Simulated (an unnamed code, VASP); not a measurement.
# CuF2 (CuF2 monolayer) in two plane-wave programs, part 2 of 2

One calculation is typed for both programs; each brings its own data sets. How far apart do they land? The cell is taken from a series of runs on this material, whose earlier steps may have relaxed, scaled, displaced or heated it; both programs get it as it stands.

VASP 6.6.1 and the unnamed code.

So far: The starting structure; the unnamed code: single point, r2SCAN, DFT+U.

## 3. VASP: single point, r2SCAN, DFT+U

Level of this step: r2SCAN, DFT+U (Cu d 3.9 eV), spin-polarised from a ferromagnetic start; plane waves and PAW (Cu, F) (VASP).

The same cell, functional, mesh and smearing now go to VASP, with its own data sets.

Lines of VASP's logs that name or quote its potential files are left out.

Contents of INCAR:

```
SYSTEM = CuF2
PREC = Accurate
ENCUT = 580
EDIFF = 1E-06
NELM = 200
ISMEAR = -1
SIGMA = 0.03
LREAL = .FALSE.
ALGO = Normal
METAGGA = R2SCAN
LASPH = .TRUE.
NBANDS = 53
ISPIN = 2
MAGMOM = 0.83 0.83 0.83 0.08 0.08 0.08 0.07 0.07 0.07
LDAU = .TRUE.
LDAUTYPE = 2
LDAUL = 2 -1
LDAUU = 3.9 0
LDAUJ = 0 0
LDAUPRINT = 1
LMAXMIX = 4
LORBIT = 11
LWAVE = .FALSE.
LCHARG = .FALSE.
ISIF = 2
GGA_COMPAT = .FALSE.
LMIXTAU = .TRUE.
KPAR = 2
```

Contents of POSCAR:

```
CuF2
1.0
    3.8447819400      0.0000000000      0.0000000000
    0.0000000000     11.1983940000      0.0000000000
    0.0000000000      0.0000000000     15.0000000000
Cu F
3 6
Direct
    0.0000000000      0.0000000000      0.5000000000
    0.0000000000      0.3333333333      0.5000000000
    0.0000000000      0.6666666667      0.5000000000
    0.5000000000      0.0000000000      0.5000000000
    0.5000000000      0.3333333333      0.5000000000
    0.5000000000      0.6666666667      0.5000000000
    0.0000000000      0.1666666667      0.5000000000
    0.0000000000      0.5000000000      0.5000000000
    0.0000000000      0.8333333333      0.5000000000
```

Contents of KPOINTS:

```
Automatic mesh
0
Gamma
7 3 1
0 0 0
```

Potentials, in the order of the species: Cu and F (PBE family, release 64).

Command:

```
> mpirun -np 2 vasp_std
```

Numbers of over 12 decimals in the logs are rounded to 6 here.

What it wrote:

```text
[banner, memory and clock lines left out]
running    2 mpi-ranks, on    1 nodes
 distrk:  each k-point on    1 cores,    2 groups
 distr:  one band on    1 cores,    1 groups

 POSCAR found type information on POSCAR CuF
 POSCAR found :  2 types and       9 ions
|                                                                             |
|               ----> ADVICE to this user running VASP <----                  |
|                                                                             |
|     You enforced a specific xc type in the INCAR file but a different       |
|     [... a line on the potential file left out ...]
|     I HOPE YOU KNOW WHAT YOU ARE DOING!                                     |
|                                                                             |

 LDA part: xc-table for (None), standard interpolation
 POSCAR, INCAR and KPOINTS ok, starting setup
 FFT: planning ... GRIDC
 FFT: planning ... GRID_SOFT
 FFT: planning ... GRID
 WAVECAR not read
 entering main loop
       N       E                     dE             d eps       ncg     rms          rms(c)
DAV:   1     0.828900368063E+03    0.82890E+03   -0.29541E+04  1696   0.124E+03
DAV:   2     0.962450281548E+02   -0.73266E+03   -0.65222E+03  2079   0.316E+02
DAV:   3    -0.786541080874E+02   -0.17490E+03   -0.17170E+03  2328   0.181E+02
DAV:   4    -0.881367114699E+02   -0.94826E+01   -0.94596E+01  2264   0.577E+01
DAV:   5    -0.882820298861E+02   -0.14532E+00   -0.14526E+00  2312   0.722E+00    0.180E+01
DAV:   6    -0.728611769321E+02    0.15421E+02   -0.50528E+01  2658   0.101E+02    0.661E+00
DAV:   7    -0.655903006226E+02    0.72709E+01   -0.81350E+00  2501   0.220E+01    0.451E+00
DAV:   8    -0.688474506281E+02   -0.32572E+01   -0.99629E-01  2313   0.175E+01    0.268E+00
DAV:   9    -0.640903354741E+02    0.47571E+01   -0.13998E+00  2347   0.147E+01    0.158E+00
DAV:  10    -0.641609980594E+02   -0.70663E-01   -0.36393E-01  2158   0.499E+00    0.659E-01
DAV:  11    -0.641271031278E+02    0.33895E-01   -0.70980E-02  2128   0.249E+00    0.208E-01
DAV:  12    -0.636815870371E+02    0.44552E+00   -0.77012E-02  2188   0.252E+00    0.147E-01
DAV:  13    -0.632073822402E+02    0.47420E+00   -0.13107E-01  1779   0.256E+00    0.152E-01
DAV:  14    -0.632116396278E+02   -0.42574E-02   -0.11154E-01  1796   0.239E+00    0.147E-01
[...]
DAV:  32    -0.631936519729E+02   -0.60592E-03   -0.96964E-05  1752   0.686E-02    0.333E-03
DAV:  33    -0.631936569703E+02   -0.49974E-05   -0.10256E-05  1604   0.282E-02    0.220E-03
DAV:  34    -0.631936556144E+02    0.13559E-05   -0.22219E-06  1474   0.152E-02    0.109E-03
DAV:  35    -0.631936578061E+02   -0.21917E-05   -0.40681E-06  1552   0.167E-02    0.479E-04
DAV:  36    -0.631936536265E+02    0.41796E-05   -0.58002E-06  1560   0.198E-02    0.386E-04
DAV:  37    -0.631936519573E+02    0.16692E-05   -0.19689E-06  1408   0.116E-02    0.226E-04
DAV:  38    -0.631936596270E+02   -0.76697E-05   -0.74552E-06  1568   0.224E-02    0.282E-04
DAV:  39    -0.631936598044E+02   -0.17741E-06   -0.90442E-07  1304   0.778E-03
   1 F= -.63193660E+02 E0= -.63193660E+02  d E =-.124433E-10  mag=     3.0000
```

OUTCAR, selected parts (step 3):

```text
ion  position               nearest neighbor table
   1  0.000  0.000  0.500-   7 1.87   9 1.87   4 1.92   4 1.92
   2  0.000  0.333  0.500-   7 1.87   8 1.87   5 1.92   5 1.92
   3  0.000  0.667  0.500-   9 1.87   8 1.87   6 1.92   6 1.92
   4  0.500  0.000  0.500-   1 1.92   1 1.92
   5  0.500  0.333  0.500-   2 1.92   2 1.92
   6  0.500  0.667  0.500-   3 1.92   3 1.92
   7  0.000  0.167  0.500-   2 1.87   1 1.87
   8  0.000  0.500  0.500-   2 1.87   3 1.87
   9  0.000  0.833  0.500-   3 1.87   1 1.87

  LATTYP: Found a simple orthorhombic cell.
 ALAT       =     3.8447819400
 B/A-ratio  =     2.9126213592
 C/A-ratio  =     3.9013916092

 Subroutine GETGRP returns: Found  8 space group operations
 (whereof  8 operations were pure point group operations)

The static configuration has the point symmetry D_2h.

 Found      8 irreducible k-points:

   k-points           NKPTS =      8   k-points in BZ     NKDIM =      8   number of bands    NBANDS=     53

   dimension x,y,z NGX =    30 NGY =   90 NGZ =  120
   dimension x,y,z NGXF=    60 NGYF=  180 NGZF=  240

   ENCUT  =  580.0 eV  42.63 Ry    6.53 a.u.   7.55 21.99 29.46*2*pi/ulx,y,z

   NELECT =      75.0000    total number of electrons

 k-points in reciprocal lattice and weights: Automatic mesh
   0.00000000  0.00000000  0.00000000       0.048
   0.14285714  0.00000000  0.00000000       0.095
   0.28571429  0.00000000  0.00000000       0.095
   0.42857143  0.00000000  0.00000000       0.095
   0.00000000  0.33333333  0.00000000       0.095
   0.14285714  0.33333333  0.00000000       0.190
   0.28571429  0.33333333  0.00000000       0.190
   0.42857143  0.33333333  0.00000000       0.190

atom =   1  type =  1  l = 2

 onsite density matrix

spin component  1

  0.9872  0.0000  0.0000 -0.0000  0.0000
  0.0000  0.9813 -0.0000  0.0000 -0.0000
  0.0000 -0.0000  0.9686 -0.0000  0.0012
 -0.0000  0.0000 -0.0000  0.9797 -0.0000
  0.0000 -0.0000  0.0012 -0.0000  1.0310

spin component  2

  0.9872  0.0000 -0.0000  0.0000  0.0000
  0.0000  0.9801  0.0000  0.0000 -0.0000
 -0.0000  0.0000  0.9606  0.0000 -0.0162
  0.0000  0.0000  0.0000  0.9784 -0.0000
  0.0000 -0.0000 -0.0162 -0.0000  0.1891

 occupancies and eigenvectors

  o =  0.1888  v =  0.0000  0.0000  0.0000  0.0000  0.0000  0.0000 -0.0000 -0.0210 -0.0000 -0.9998      0.0000  0.0000  0.0000  0.0000  0.0000  0.0000  0.0000  0.0000  0.0000  0.0000
  o =  0.9610  v =  0.0000  0.0000  0.0000  0.0000  0.0000  0.0000 -0.0000 -0.9998 -0.0000  0.0210      0.0000  0.0000  0.0000  0.0000  0.0000  0.0000  0.0000  0.0000  0.0000  0.0000
  o =  0.9685  v =  0.0000 -0.0000  0.9998  0.0000 -0.0188  0.0000  0.0000  0.0000  0.0000  0.0000      0.0000  0.0000  0.0000  0.0000  0.0000  0.0000  0.0000  0.0000  0.0000  0.0000
  o =  0.9784  v =  0.0000  0.0000  0.0000  0.0000  0.0000  0.0000  0.0000 -0.0000  1.0000  0.0000      0.0000  0.0000  0.0000  0.0000  0.0000  0.0000  0.0000  0.0000  0.0000  0.0000
  o =  0.9797  v =  0.0000  0.0000  0.0000 -1.0000 -0.0000  0.0000  0.0000  0.0000  0.0000  0.0000      0.0000  0.0000  0.0000  0.0000  0.0000  0.0000  0.0000  0.0000  0.0000  0.0000
  o =  0.9801  v =  0.0000  0.0000  0.0000  0.0000  0.0000  0.0000 -1.0000  0.0000  0.0000 -0.0000      0.0000  0.0000  0.0000  0.0000  0.0000  0.0000  0.0000  0.0000  0.0000  0.0000
  o =  0.9813  v =  0.0000 -1.0000 -0.0000 -0.0000  0.0000  0.0000  0.0000  0.0000  0.0000  0.0000      0.0000  0.0000  0.0000  0.0000  0.0000  0.0000  0.0000  0.0000  0.0000  0.0000
  o =  0.9872  v =  0.0000  0.0000  0.0000  0.0000  0.0000  1.0000  0.0000  0.0000  0.0000  0.0000      0.0000  0.0000  0.0000  0.0000  0.0000  0.0000  0.0000  0.0000  0.0000  0.0000
  o =  0.9872  v =  1.0000  0.0000  0.0000  0.0000  0.0000  0.0000  0.0000  0.0000  0.0000  0.0000      0.0000  0.0000  0.0000  0.0000  0.0000  0.0000  0.0000  0.0000  0.0000  0.0000
  o =  1.0310  v =  0.0000  0.0000  0.0188 -0.0000  0.9998  0.0000  0.0000  0.0000  0.0000  0.0000      0.0000  0.0000  0.0000  0.0000  0.0000  0.0000  0.0000  0.0000  0.0000  0.0000

atom =   2  type =  1  l = 2

 onsite density matrix

spin component  1

  0.9872  0.0000  0.0000  0.0000 -0.0000
  0.0000  0.9813  0.0000 -0.0000  0.0000
  0.0000  0.0000  0.9686  0.0000  0.0012
  0.0000 -0.0000  0.0000  0.9797  0.0000
 -0.0000  0.0000  0.0012  0.0000  1.0310

spin component  2

  0.9872 -0.0000  0.0000 -0.0000  0.0000
 -0.0000  0.9801 -0.0000 -0.0000 -0.0000
  0.0000 -0.0000  0.9606 -0.0000 -0.0162
 -0.0000 -0.0000 -0.0000  0.9784  0.0000
  0.0000 -0.0000 -0.0162  0.0000  0.1891

 occupancies and eigenvectors

  o =  0.1888  v =  0.0000  0.0000  0.0000  0.0000  0.0000  0.0000  0.0000  0.0210  0.0000  0.9998      0.0000  0.0000  0.0000  0.0000  0.0000  0.0000  0.0000  0.0000  0.0000  0.0000
  o =  0.9610  v =  0.0000  0.0000  0.0000  0.0000  0.0000  0.0000  0.0000 -0.9998  0.0000  0.0210      0.0000  0.0000  0.0000  0.0000  0.0000  0.0000  0.0000  0.0000  0.0000  0.0000
[...]
o =  0.9797  v =  0.0000  0.0000 -0.0000 -1.0000  0.0000  0.0000  0.0000  0.0000  0.0000  0.0000      0.0000  0.0000  0.0000  0.0000  0.0000  0.0000  0.0000  0.0000  0.0000  0.0000
  o =  0.9801  v =  0.0000  0.0000  0.0000  0.0000  0.0000  0.0000 -1.0000  0.0000 -0.0000 -0.0000      0.0000  0.0000  0.0000  0.0000  0.0000  0.0000  0.0000  0.0000  0.0000  0.0000
  o =  0.9813  v =  0.0000 -1.0000 -0.0000 -0.0000 -0.0000  0.0000  0.0000  0.0000  0.0000  0.0000      0.0000  0.0000  0.0000  0.0000  0.0000  0.0000  0.0000  0.0000  0.0000  0.0000
  o =  0.9872  v =  0.0000  0.0000  0.0000  0.0000  0.0000  1.0000  0.0000  0.0000  0.0000  0.0000      0.0000  0.0000  0.0000  0.0000  0.0000  0.0000  0.0000  0.0000  0.0000  0.0000
  o =  0.9872  v =  1.0000  0.0000  0.0000  0.0000  0.0000  0.0000  0.0000  0.0000  0.0000  0.0000      0.0000  0.0000  0.0000  0.0000  0.0000  0.0000  0.0000  0.0000  0.0000  0.0000
  o =  1.0310  v =  0.0000 -0.0000  0.0188 -0.0000  0.9998  0.0000  0.0000  0.0000  0.0000  0.0000      0.0000  0.0000  0.0000  0.0000  0.0000  0.0000  0.0000  0.0000  0.0000  0.0000

 average (electrostatic) potential at core
       1 -81.8701       2 -81.8701       3 -81.8701       4 -87.1969       5 -87.1969
       6 -87.1969       7 -87.5643       8 -87.5643       9 -87.5643

 E-fermi :  -5.4010

 spin component 1
 k-point     1 :       0.0000    0.0000    0.0000
  band No.  band energies     occupation
    ...
     35      -7.5901      1.00000
     36      -7.5901      1.00000
     37      -7.5164      1.00000
     38      -7.4892      1.00000
     39      -7.4892      1.00000
     40      -0.9631      0.00000
     41       0.6988      0.00000
     42       0.6988      0.00000
     43       0.9740      0.00000
     44       1.3610      0.00000
    ...

 k-point     2 :       0.1429    0.0000    0.0000
  band No.  band energies     occupation
    ...
     35      -7.5763      1.00000
     36      -7.5763      1.00000
     37      -7.4628      1.00000
     38      -7.3071      1.00000
     39      -7.3071      1.00000
     40      -0.6323      0.00000
     41       0.9252      0.00000
     42       0.9252      0.00000
     43       1.1372      0.00000
     44       1.5752      0.00000
    ...

 k-point     3 :       0.2857    0.0000    0.0000
  band No.  band energies     occupation
    ...
     35      -7.4320      1.00000
     36      -7.4320      1.00000
     37      -7.3468      1.00000
     38      -6.8167      1.00000
     39      -6.8167      1.00000
     40       0.2329      0.00000
     41       1.5862      0.00000
     42       1.5862      0.00000
     43       1.6047      0.00000
     44       2.2097      0.00000
    ...

 k-point     4 :       0.4286    0.0000    0.0000
  band No.  band energies     occupation
    ...
     35      -7.2577      1.00000
     36      -7.1043      1.00000
     37      -7.1043      1.00000
     38      -6.4267      1.00000
     39      -6.4267      1.00000
     40       1.2788      0.00000
     41       2.2362      0.00000
     42       2.5098      0.00000
     43       2.5098      0.00000
     44       2.6436      0.00000
    ...

 k-point     5 :       0.0000    0.3333    0.0000
  band No.  band energies     occupation
    ...
     35      -7.6869      1.00000
     36      -7.6005      1.00000
     37      -7.5650      1.00000
     38      -7.4772      1.00000
     39      -7.4183      1.00000
     40      -0.7447      0.00000
     41      -0.1447      0.00000
     42       1.0794      0.00000
     43       1.3874      0.00000
     44       1.4988      0.00000
    ...

 k-point     6 :       0.1429    0.3333    0.0000
  band No.  band energies     occupation
    ...
     35      -7.6131      1.00000
     36      -7.4734      1.00000
     37      -7.4402      1.00000
     38      -7.3677      1.00000
     39      -7.3333      1.00000
     40      -0.4349      0.00000
     41       0.1199      0.00000
     42       1.2396      0.00000
     43       1.5372      0.00000
     44       1.7124      0.00000
    ...

  Total       -7.6867038     -1.8190073     -0.2672952      0.0000000      0.0000000      0.0000000
  in kB      -19.0691799     -4.5125944     -0.6631060      0.0000000      0.0000000      0.0000000
  external PRESSURE =      -8.0816268 kB  Pullay stress =       0.0000000 kB

  energy-cutoff  :      580.00
  volume of cell :      645.83
      direct lattice vectors                 reciprocal lattice vectors
     3.844781940  0.000000000  0.000000000     0.260092774  0.000000000  0.000000000
     0.000000000 11.198394000  0.000000000     0.000000000  0.089298519  0.000000000
     0.000000000  0.000000000 15.000000000     0.000000000  0.000000000  0.066666667

 POSITION                                       TOTAL-FORCE (eV/Angst)
 -----------------------------------------------------------------------------------
      0.00000      0.00000      7.50000        -0.000000      0.000000     -0.000000
      0.00000      3.73280      7.50000         0.000000      0.000000     -0.000000
      0.00000      7.46560      7.50000        -0.000000      0.000000      0.000000
      1.92239      0.00000      7.50000        -0.000000      0.000000      0.000000
      1.92239      3.73280      7.50000         0.000000     -0.000000      0.000000
      1.92239      7.46560      7.50000         0.000000      0.000000     -0.000000
      0.00000      1.86640      7.50000         0.000000      0.000000      0.000000
      0.00000      5.59920      7.50000         0.000000      0.000000      0.000000
      0.00000      9.33199      7.50000         0.000000     -0.000000      0.000000
 -----------------------------------------------------------------------------------
    total drift:                                0.000000      0.000000      0.000000

  FREE ENERGIE OF THE ION-ELECTRON SYSTEM (eV)
  ---------------------------------------------------
  free  energy   TOTEN  =       -63.1936598044 eV

  energy  without entropy=      -63.1936598044  energy(sigma->0) =      -63.19365980

 total charge
# of ion       s       p       d       tot
------------------------------------------
    1        0.303   0.337   9.025   9.666
    2        0.303   0.337   9.025   9.666
    3        0.303   0.337   9.025   9.666
    4        1.729   4.389   0.000   6.118
    5        1.729   4.389   0.000   6.118
    6        1.729   4.389   0.000   6.118
    7        1.729   4.407   0.000   6.136
    8        1.729   4.407   0.000   6.136
    9        1.729   4.407   0.000   6.136
--------------------------------------------------
tot         11.283  27.401  27.075  65.760

 magnetization (x)
# of ion       s       p       d       tot
------------------------------------------
    1        0.007   0.008   0.852   0.868
    2        0.007   0.008   0.852   0.868
    3        0.007   0.008   0.852   0.868
    4        0.005   0.068   0.000   0.073
    5        0.005   0.068   0.000   0.073
    6        0.005   0.068   0.000   0.073
    7        0.005   0.062   0.000   0.067
    8        0.005   0.062   0.000   0.067
    9        0.005   0.062   0.000   0.067
--------------------------------------------------
tot          0.052   0.415   2.557   3.024

[... 6 further parts left out ...]
```

## 4. Comparison

Known differences besides the potentials themselves: VASP starts from the moments at which the unnamed code ended; U acts on the PAW sphere in VASP and on atomic orbitals in the unnamed code, so only states and trends compare; VASP keeps PBE cores, the unnamed code makes them for the functional; the data sets hold 99 valence electrons in the unnamed code (on its default PAW (the set named soft_2) files) and 75 in VASP; the cutoff is 500 eV in the unnamed code and 580 eV in VASP; site moments are counted in spheres of each program's own size. Total energies have different zeros and are not compared.

Both answers:

| quantity | unnamed code | VASP | difference |
| --- | --- | --- | --- |
| gap on the k mesh (eV) | 1.732 | 2.127 | -0.395 |
| total moment (μB) | 3.00 | 3.00 | 0.00 |
| moment on Cu1 (μB) | 0.83 | 0.87 | -0.04 |
| moment on Cu2 (μB) | 0.83 | 0.87 | -0.04 |
| moment on Cu3 (μB) | 0.83 | 0.87 | -0.04 |
| moment on F4 (μB) | 0.08 | 0.07 | +0.01 |
| moment on F5 (μB) | 0.08 | 0.07 | +0.01 |
| moment on F6 (μB) | 0.08 | 0.07 | +0.01 |
| moment on F7 (μB) | 0.07 | 0.07 | +0.01 |
| moment on F8 (μB) | 0.07 | 0.07 | +0.01 |

A gap on the mesh is an upper bound, since the band edges may lie between its points. Where the cell holds vacuum, a pressure given here is an average over it and none of the material.

## 5. Summary of results

| Property | Result |
| --- | --- |
| difference in gap on the k mesh (single point, r2SCAN, DFT+U) | -0.39 eV |

The difference in gap on the k mesh is -0.39 eV (single point, r2SCAN, DFT+U). The data sets hold unlike numbers of valence electrons (99 in the unnamed code and 75 in VASP), so part of the differences may come from the potentials. What causes the difference of the single point, r2SCAN, DFT+U pair stays open here. How closely two codes agree says nothing of how well the functional describes the real material.

[Lines on the potential files, build, host, timing and source positions are cut from VASP's logs without a mark.]

[Logs are printed without paths, hosts, clocks, repeated set-up lines and the standing remarks that a program may print on its own settings, such as how far it seeks lower states.]

[Hosts, paths, dates, database ids (printed as entryN), source tags and the programs' standing remarks are cut or masked in the printed files.]

[VASP runs that did not converge can be left out without a line of their own.]
